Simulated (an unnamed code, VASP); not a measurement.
## Two plane-wave programs on Mg3Ti

File INCAR:

```
SYSTEM = Mg3Ti
  ALGO = Normal
  EDIFF = 1E-7
  ENCUT = 520
  GGA = PE
  ISIF = 2
  ISMEAR = -1
  LASPH = .TRUE.
  LCHARG = .FALSE.
  LREAL = .FALSE.
  LWAVE = .FALSE.
  NBANDS = 17
  NELM = 80
  PREC = Accurate
  SIGMA = 0.05
```

The input KPOINTS:

```
k-points
0
G
  9 5 5
  0 0 0
```

POSCAR

```
Mg3Ti
1.0
    3.0674040000      0.0000000000      0.0000000000
    0.0000000000      5.0495740000      0.0000000000
    0.0000000000      0.0000000000      5.4746370000
Ti Mg
1 3
Direct
    0.5000000000      0.0000000000      0.1672950000
    0.5000000000      0.5000000000      0.8459570000
    0.0000000000      0.5000000000      0.3230030000
    0.0000000000      0.0000000000      0.6637450000
```

The input input.yaml:

```yaml
crystal:
  lattice:
    - [3.067404, 0.0, 0.0]
    - [0.0, 5.049574, 0.0]
    - [0.0, 0.0, 5.474637]
  atoms:
    - { symbol: Ti, position: [0.5, 0.0, 0.167295] }
    - { symbol: Mg, position: [0.5, 0.5, 0.845957] }
    - { symbol: Mg, position: [0.0, 0.5, 0.323003] }
    - { symbol: Mg, position: [0.0, 0.0, 0.663745] }
hamiltonian:
  xc: pbe
  pseudopotentials: { kind: paw }
kpoints:
  mp_grid: { grid: [9, 5, 5] }
scf:
  occupations: { method: fermi_dirac, width: 0.05 }
output:
  forces: true
  stress: true
  eigenvalues: true
```

The cell comes from a database or a generator and needn't be the stable form of this composition.

Alike in both runs: task single point; functional PBE; k mesh 9 × 5 × 5; occupations fermi-dirac, width 0.05 eV; no spin polarisation.

|  | VASP | unnamed code |
| --- | --- | --- |
| version | VASP 6.6.1 | unnamed code |
| potentials or method | VASP PAW PBE potentials, release 64 (Ti_sv, Mg) | unnamed-code PAW |
| plane-wave cutoff (eV) | 520 | 420 |
| valence electrons in the cell | 18 | 42 |

|  | VASP | unnamed code | unnamed code less VASP |
| --- | --- | --- | --- |
| gap on the k mesh at the Fermi level (eV) | none | none | - |
| pressure (GPa) | -0.5 | -0.4 | +0.09 |
| largest component of the traceless stress (GPa) | 0.87 | 0.87 | -0.004 |
| rms of the force components (eV/Å) | 0.018 | 0.018 | +0.0002 |

Atom by atom the forces differ by 0.001 eV/Å (rms over components). A gap of «none» marks a metal or a gap that the smearing closes. With one functional, cell and mesh, what is left measures potentials, basis and numerics. The two sets of potentials don't hold the same shells in valence.

How long it took:

- unnamed code: 13 s of wall time on 2 threads of an Intel Xeon at 2.5 GHz (Skylake/Cascade Lake), started by `dft run input.yaml --threads 2 --pin off --max-ram 5120MiB --backend cpu --events-out ev --progress --plain --runs-dir out`.

Each run was timed once on a host shared with other jobs, which can slow it. A run may also have computed things that aren't shown. The unnamed code was a development build.
